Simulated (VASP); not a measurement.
# HgTe (F-43m) in VASP: further runs, part 2 of 2

VASP 6.6.1. Earlier steps stand in the parts before.

## (3) Single point, PBEsol

This run uses another cell than the first one, of 34.48 Å³/atom.

INCAR

```
SYSTEM = HgTe
PREC = Accurate ; ENCUT = 520
EDIFF = 1E-7 ; ISMEAR = 1
SIGMA = 0.15 ; LREAL = .False.
LASPH = .True. ; NELM = 80
ALGO = Normal ; ISIF = 2
LWAVE = .False. ; LCHARG = .True.
GGA = PS ; LELF = .True.
LVHAR = .True. ; NBANDS = 16
```

KPOINTS

```
Automatic mesh
0
Gamma
  10 10 10
  0 0 0
```

POSCAR

```
HgTe
1.0
   -3.2547997733      0.0000000000      3.2547997733
    0.0000000000      3.2547997733      3.2547997733
   -3.2547997733      3.2547997733      0.0000000000
Hg Te
1 1
Direct
    0.0000000000      0.0000000000      0.0000000000
    0.2500000000      0.2500000000      0.2500000000
```

Potentials or basis: VASP PAW PBE potentials, release 64 (Hg, Te).

Started as:

```console
> cat potpaw_PBE.64/Hg/POTCAR potpaw_PBE.64/Te/POTCAR > POTCAR
> mpirun -np 1 vasp_std > vasp.out
```

OUTCAR:

```text
SYSTEM = HgTe
   PREC = Accurate
   ENCUT = 520
   EDIFF = 1E-7
   ISMEAR = 1
   LREAL = .False.
   LASPH = .True.
   NELM = 80
   ISIF = 2
   GGA = PS

 ion  position               nearest neighbor table
   1  0.000  0.000  0.000-   2 2.82   2 2.82   2 2.82   2 2.82
   2  0.250  0.250  0.250-   1 2.82   1 2.82   1 2.82   1 2.82

  LATTYP: Found a face centered cubic cell.
 ALAT       =     6.5095995466

  Lattice vectors:

 A1 = (  -3.2547997733,   0.0000000000,   3.2547997733)
 A2 = (   0.0000000000,   3.2547997733,   3.2547997733)
 A3 = (  -3.2547997733,   3.2547997733,   0.0000000000)

Analysis of symmetry for initial positions (statically):
=====================================================================
 Subroutine PRICEL returns:
 Original cell was already a primitive cell.

 Routine SETGRP: Setting up the symmetry group for a
 face centered cubic supercell.

 Subroutine GETGRP returns: Found 24 space group operations
 (whereof 24 operations were pure point group operations)
 out of a pool of 48 trial point group operations.

The static configuration has the point symmetry T_d .

Analysis of symmetry for dynamics (positions and initial velocities):
=====================================================================
 Subroutine PRICEL returns:
 Original cell was already a primitive cell.

 Routine SETGRP: Setting up the symmetry group for a
 face centered cubic supercell.

 Subroutine GETGRP returns: Found 24 space group operations
 (whereof 24 operations were pure point group operations)
 out of a pool of 48 trial point group operations.

The dynamic configuration has the point symmetry T_d .

 Subroutine INISYM returns: Found 24 space group operations
 (whereof 24 operations are pure point group operations),
 and found     1 'primitive' translations

----------------------------------------------------------------------------------------

                                     Primitive cell

  volume of cell :      68.9609

  direct lattice vectors                    reciprocal lattice vectors
    -3.254799773  0.000000000  3.254799773    -0.153619281 -0.153619281  0.153619281
     0.000000000  3.254799773  3.254799773     0.153619281  0.153619281  0.153619281
    -3.254799773  3.254799773  0.000000000    -0.153619281  0.153619281 -0.153619281

  length of vectors
     4.602981982  4.602981982  4.602981982     0.266076399  0.266076399  0.266076399

  position of ions in fractional coordinates (direct lattice)
     0.000000000  0.000000000  0.000000000
     0.250000000  0.250000000  0.250000000

  ion indices of the primitive-cell ions
   primitive index   ion index
                 1           1
                 2           2

----------------------------------------------------------------------------------------

 KPOINTS: Automatic mesh

Automatic generation of k-mesh.
 Grid dimensions read from file:
 generate k-points for:   10   10   10

 Generating k-lattice:

  Cartesian coordinates                     Fractional coordinates (reciprocal lattice)
    -0.015361928 -0.015361928  0.015361928     0.100000000  0.000000000  0.000000000
     0.015361928  0.015361928  0.015361928     0.000000000  0.100000000  0.000000000
    -0.015361928  0.015361928 -0.015361928     0.000000000  0.000000000  0.100000000

  Length of vectors
     0.026607640  0.026607640  0.026607640

  Shift w.r.t. Gamma in fractional coordinates (k-lattice)
     0.000000000  0.000000000  0.000000000

 Subroutine IBZKPT returns following result:
 ===========================================

 Found     47 irreducible k-points:

 Following reciprocal coordinates:
            Coordinates               Weight
  0.000000  0.000000  0.000000      1.000000
  0.100000  0.000000  0.000000      8.000000
  0.200000  0.000000  0.000000      8.000000
  0.300000  0.000000  0.000000      8.000000
  0.400000  0.000000  0.000000      8.000000
  0.500000  0.000000  0.000000      4.000000
[... 16 lines left out ...]
  0.300000  0.300000  0.000000      6.000000
  0.400000  0.300000  0.000000     24.000000
 [... further k-points ...]
   k-points           NKPTS =     47   k-points in BZ     NKDIM =     47   number of bands    NBANDS=     16
   number of dos      NEDOS =    301   number of ions     NIONS =      2
   total plane-waves  NPLWV =  46656
   dimension x,y,z NGX =    36 NGY =   36 NGZ =   36
   dimension x,y,z NGXF=    72 NGYF=   72 NGZF=   72
   ions per type =               1   1
   NGX,Y,Z   is equivalent  to a cutoff of  13.00, 13.00, 13.00 a.u.
   NGXF,Y,Z  is equivalent  to a cutoff of  26.00, 26.00, 26.00 a.u.
 SYSTEM =  HgTe
   PREC   = accura    normal or accurate (medium, high low for compatibility)
   ISTART =      0    job   : 0-new  1-cont  2-samecut
   ICHARG =      2    charge: 1-file 2-atom 10-const
   ISPIN  =      1    spin polarized calculation?
   LNONCOLLINEAR =      F non collinear calculations
   LSORBIT =      F    spin-orbit coupling
   LASPH  =      T    aspherical Exc in radial PAW
   ENCUT  =  520.0 eV  38.22 Ry    6.18 a.u.   8.56  8.56  8.56*2*pi/ulx,y,z
   NELM   =     80;   NELMIN=  2; NELMDL= -5     # of ELM steps
   EDIFF  = 0.1E-06   stopping-criterion for ELM
   LREAL  =      F    real-space projection
   EDIFFG = 0.1E-05   stopping-criterion for IOM
   NSW    =      0    number of steps for IOM
   IBRION =     -1    ionic relax: 0-MD 1-quasi-New 2-CG
   NFREE  =      0    steps in history (QN), initial steepest desc. (CG)
   ISIF   =      2    stress and relaxation
   ISYM   =      2    0-nonsym 1-usesym 2-fastsym
   POTIM  = 0.5000    time-step for ionic-motion
   TEBEG  =    0.0;   TEEND  =   0.0 temperature during run
   PSTRESS=    0.0 pullay stress
   NELECT =      18.0000    total number of electrons
   NUPDOWN=      -1.0000    fix difference up-down
   EMIN   =  10.00;   EMAX   =-10.00  energy-range for DOS
   EFERMI =   0.00;   METHOD = LEGACY
   ISMEAR =     1;   SIGMA  =   0.15  broadening in eV -4-tet -1-fermi 0-gaus
   EFERMI_NEDOS =   21; number of points for ismear=-14 and -15
   IALGO  =     38    algorithm
   IMIX   =      4    mixing-type and parameters
     AMIX     =   0.40;   BMIX     =  1.00
     AMIX_MAG =   1.60;   BMIX_MAG =  1.00
  volume/ion in A,a.u.               =      34.48       232.69
  Fermi-wavevector in a.u.,A,eV,Ry     =   1.046240  1.977107 14.893189  1.094618
  Thomas-Fermi vector in A             =   2.181070
   LORBIT       =      0    0 simple, 1 ext, 2 COOP (PROOUT), +10 PAW based schemes
   GGA     = PS    functional components
   LHFCALC =     F    Hartree Fock is set to
   AEXX    =    0.0000 exact exchange contribution
   IVDW    =     0    specifies the selected vdW correction
   LEPSILON=     F    determine dielectric tensor
   LRPA    =     F    only Hartree local field effects (RPA)
 non-spin polarized calculation
 Methfessel and Paxton  Order N= 1 SIGMA  =   0.15
  energy-cutoff  :      520.00
  volume of cell :       68.96
 maximum number of plane-waves:      1875
 NGX is ok and might be reduce to    36
   NGX = 17   NGY = 17   NGZ = 17

 number of electron      18.0000002 magnetization

 Free energy of the ion-electron system (eV)
  ---------------------------------------------------
  ext. energy  EPLUGINS =         0.00000000
  ---------------------------------------------------
  free energy    TOTEN  =        -4.37656852 eV

  energy without entropy =       -4.37683568  energy(sigma->0) =       -4.37665757

 E-fermi :   2.7405     XC(G=0):  -8.8413

 val. band max:        2.7313094768   @ k =   0.0000   0.0000   0.0000
 cond. band min:       3.2136291044   @ k =   0.1000   0.0000   0.0000
 fundamental gap:      0.4823196276
 Fermi energy:         2.7404573938

 k-point     1 :       0.0000    0.0000    0.0000
  band No.  band energies     occupation
      1      -9.1423      2.00000
      2      -4.4921      2.00000
      3      -4.4921      2.00000
      4      -4.4921      2.00000
      5      -3.9815      2.00000
      6      -3.9815      2.00000
[... 8 lines left out ...]
     15      12.2383      0.00000
     16      12.2383      0.00000
[... 419 lines left out ...]
 k-point    24 :       0.4000    0.3000    0.0000
  band No.  band energies     occupation
      1      -8.5563      2.00000
      2      -4.3441      2.00000
      3      -4.2515      2.00000
      4      -4.2237      2.00000
      5      -3.9367      2.00000
      6      -3.8913      2.00000
[... 8 lines left out ...]
     15      12.9346      0.00000
     16      14.0156      0.00000

 [... further k-points ...]
[... 5 lines left out ...]
  --------------------------------------------------------------------------------------
  -------------------------------------------------------------------------------------
  Total        0.0439108      0.0439108      0.0439108      0.0000000      0.0000000      0.0000000
  in kB        1.0201849      1.0201849      1.0201849      0.0000000      0.0000000      0.0000000
  external PRESSURE =       1.0201849 kB  Pullay stress =       0.0000000 kB

 VOLUME and BASIS-vectors are now :
 -----------------------------------------------------------------------------
  energy-cutoff  :      520.00
  volume of cell :       68.96
      direct lattice vectors                 reciprocal lattice vectors
    -3.254799773  0.000000000  3.254799773    -0.153619281 -0.153619281  0.153619281
     0.000000000  3.254799773  3.254799773     0.153619281  0.153619281  0.153619281
    -3.254799773  3.254799773  0.000000000    -0.153619281  0.153619281 -0.153619281

 POSITION                                       TOTAL-FORCE (eV/Angst)
 -----------------------------------------------------------------------------------
      0.00000      0.00000      0.00000         0.000000     -0.000000     -0.000000
     -1.62740      1.62740      1.62740        -0.000000      0.000000      0.000000
 -----------------------------------------------------------------------------------
    total drift:                                0.000000     -0.000000     -0.000000

  FREE ENERGIE OF THE ION-ELECTRON SYSTEM (eV)
  ---------------------------------------------------
  free  energy   TOTEN  =        -4.3765685174 eV

  energy  without entropy=       -4.3768356843  energy(sigma->0) =       -4.37665757
```

OSZICAR:

```text
N       E                     dE             d eps       ncg     rms          rms(c)
DAV:   1     0.103717055615E+03    0.10372E+03   -0.80013E+03  1520   0.969E+02
DAV:   2    -0.989527233120E+00   -0.10471E+03   -0.98253E+02  1736   0.229E+02
DAV:   3    -0.457542081781E+01   -0.35859E+01   -0.35779E+01  1848   0.432E+01
DAV:   4    -0.460854128666E+01   -0.33120E-01   -0.33119E-01  2240   0.379E+00
DAV:   5    -0.460861277087E+01   -0.71484E-04   -0.71484E-04  1984   0.171E-01    0.732E+00
DAV:   6    -0.438877536679E+01    0.21984E+00   -0.43519E-01  1728   0.898E+00    0.589E+00
DAV:   7    -0.437872714259E+01    0.10048E-01   -0.96503E-02  1752   0.211E+00    0.222E+00
DAV:   8    -0.437679485571E+01    0.19323E-02   -0.98062E-03  1680   0.114E+00    0.552E-01
DAV:   9    -0.437655386237E+01    0.24099E-03   -0.69564E-04  1976   0.301E-01    0.106E-01
DAV:  10    -0.437656278971E+01   -0.89273E-05   -0.76814E-05  1808   0.803E-02    0.482E-02
DAV:  11    -0.437656945911E+01   -0.66694E-05   -0.17816E-05  1872   0.318E-02    0.238E-02
DAV:  12    -0.437656852109E+01    0.93802E-06   -0.27876E-06  1664   0.129E-02    0.133E-02
DAV:  13    -0.437656851743E+01    0.36573E-08   -0.24211E-07  1936   0.304E-03
   1 F= -.43765685E+01 E0= -.43766576E+01  d E =0.267167E-03
```

stdout:

```text
POSCAR found type information on POSCAR HgTe
 POSCAR found :  2 types and       2 ions
 scaLAPACK will be used
 -----------------------------------------------------------------------------
|                                                                             |
|                                                                             |
|     You enforced a specific xc type in the INCAR file but a different       |
|     I HOPE YOU KNOW WHAT YOU ARE DOING!                                     |
|                                                                             |
 -----------------------------------------------------------------------------

 LDA part: xc-table for (Slater+PW92), standard interpolation
 POSCAR, INCAR and KPOINTS ok, starting setup
 FFT: planning ... GRIDC
 FFT: planning ... GRID_SOFT
 FFT: planning ... GRID
 WAVECAR not read
 entering main loop
```

It took 19 s on 1 thread of Intel Xeon 6975P-C (Granite Rapids), shared host; peak memory 0.23 GiB.

Results:

```yaml
Free_energy: -4.3766 eV
Pressure: 0.1 GPa
Band_gap_on_the_k_mesh: zero (filled and empty bands touch)
```

Caveat: semilocal functionals underestimate gaps, so a narrow gap can read as zero; the PAW data sets were made with another functional, which shifts forces and pressure a little; spin-orbit coupling is left out, which moves the levels of the heavy elements.

## (4) Relaxation of cell and atoms, PBEsol

This run uses another cell than the first one, of 34.48 Å³/atom.

INCAR

```
PREC = Accurate
ENCUT = 600
EDIFF = 1E-6
ISMEAR = 1
SIGMA = 0.15
LREAL = False
LASPH = True
NELM = 80
ALGO = Normal
ISIF = 3
LWAVE = False
LCHARG = False
GGA = PS
IBRION = 2
NSW = 80
EDIFFG = -0.001
```

KPOINTS

```
Automatic mesh
0
Gamma
  10 10 10
```

POSCAR is that of step 3.

Started as:

```console
> cat potpaw_PBE.64/Hg/POTCAR potpaw_PBE.64/Te/POTCAR > POTCAR
> mpirun -np 1 vasp_std > vasp.out
```

Run time: 46 s. Hardware: 1 thread of Intel Xeon 6975P-C (Granite Rapids), shared host; peak memory 0.27 GiB.

It converged, with:

```yaml
Free_energy: -4.3765 eV
Relaxed_volume: 34.57 Å³/atom
Relaxed_cell: a = 4.607 Å, b = 4.607 Å, c = 4.607 Å, α = 60.00°, β = 60.00°, γ = 60.00°
Space_group_after_relaxing_to_0.1_Å: F-43m (No. 216)
Energy_gained_by_relaxing: 0.0 meV/atom
Ionic_steps: 4
Pressure_after_relaxing: 0.0 GPa
Band_gap_on_the_k_mesh: zero (filled and empty bands touch)
```

Final structure:
```
CELL_PARAMETERS angstrom
-3.25771 0.00000 3.25771
0.00000 3.25771 3.25771
-3.25771 3.25771 0.00000
ATOMIC_POSITIONS crystal
Hg 0.00000 0.00000 0.00000
Te 0.25000 0.25000 0.25000
```

Levels at points of the mesh, in eV from the Fermi level:
```tsv
k point	band 5	band 6	band 7	band 8	band 9	band 10	band 11	band 12	band 13
(0.00, 0.00, 0.00)	-6.71	-6.71	-0.87	-0.01	-0.01	-0.01	4.21	4.21	4.21
(0.50, 0.00, 0.00)	-6.69	-6.42	-5.39	-0.96	-0.96	0.63	4.99	4.99	6.72
(0.50, 0.50, 0.00)	-6.65	-6.29	-5.35	-2.20	-2.20	1.84	2.43	8.00	8.71
```

Caveat: semilocal functionals underestimate gaps, so a narrow gap can read as zero; the PAW data sets were made with another functional, which shifts forces and pressure a little; spin-orbit coupling is left out, which moves the levels of the heavy elements.

## (5) The runs side by side

```tsv
task	cell	k mesh	cutoff (eV)	smearing	gap on the mesh (eV)	pressure (GPa)
single point	a = 4.546 Å, angles 60.0°, 2 atoms	6 × 6 × 6	520	gaussian 0.1 eV	none	1.9
single point	a = 4.603 Å, angles 60.0°, 2 atoms	10 × 10 × 10	520	methfessel-paxton 0.15 eV	none	0.1
relaxation of cell and atoms	relaxed from a = 4.603 Å, angles 60.0°, 2 atoms	10 × 10 × 10	600	methfessel-paxton 0.15 eV	none	0.0
```

Alike in all rows: level PBEsol; potentials or basis VASP PAW PBE potentials, release 64 (Hg, Te); no spin polarisation.

Caveats: semilocal functionals underestimate gaps, so a narrow gap can read as zero; the PAW data sets were made with another functional, which shifts forces and pressure a little; spin-orbit coupling is left out, which moves the levels of the heavy elements.

Total energies depend on the potentials used, so only differences within one code and one set of settings carry meaning.
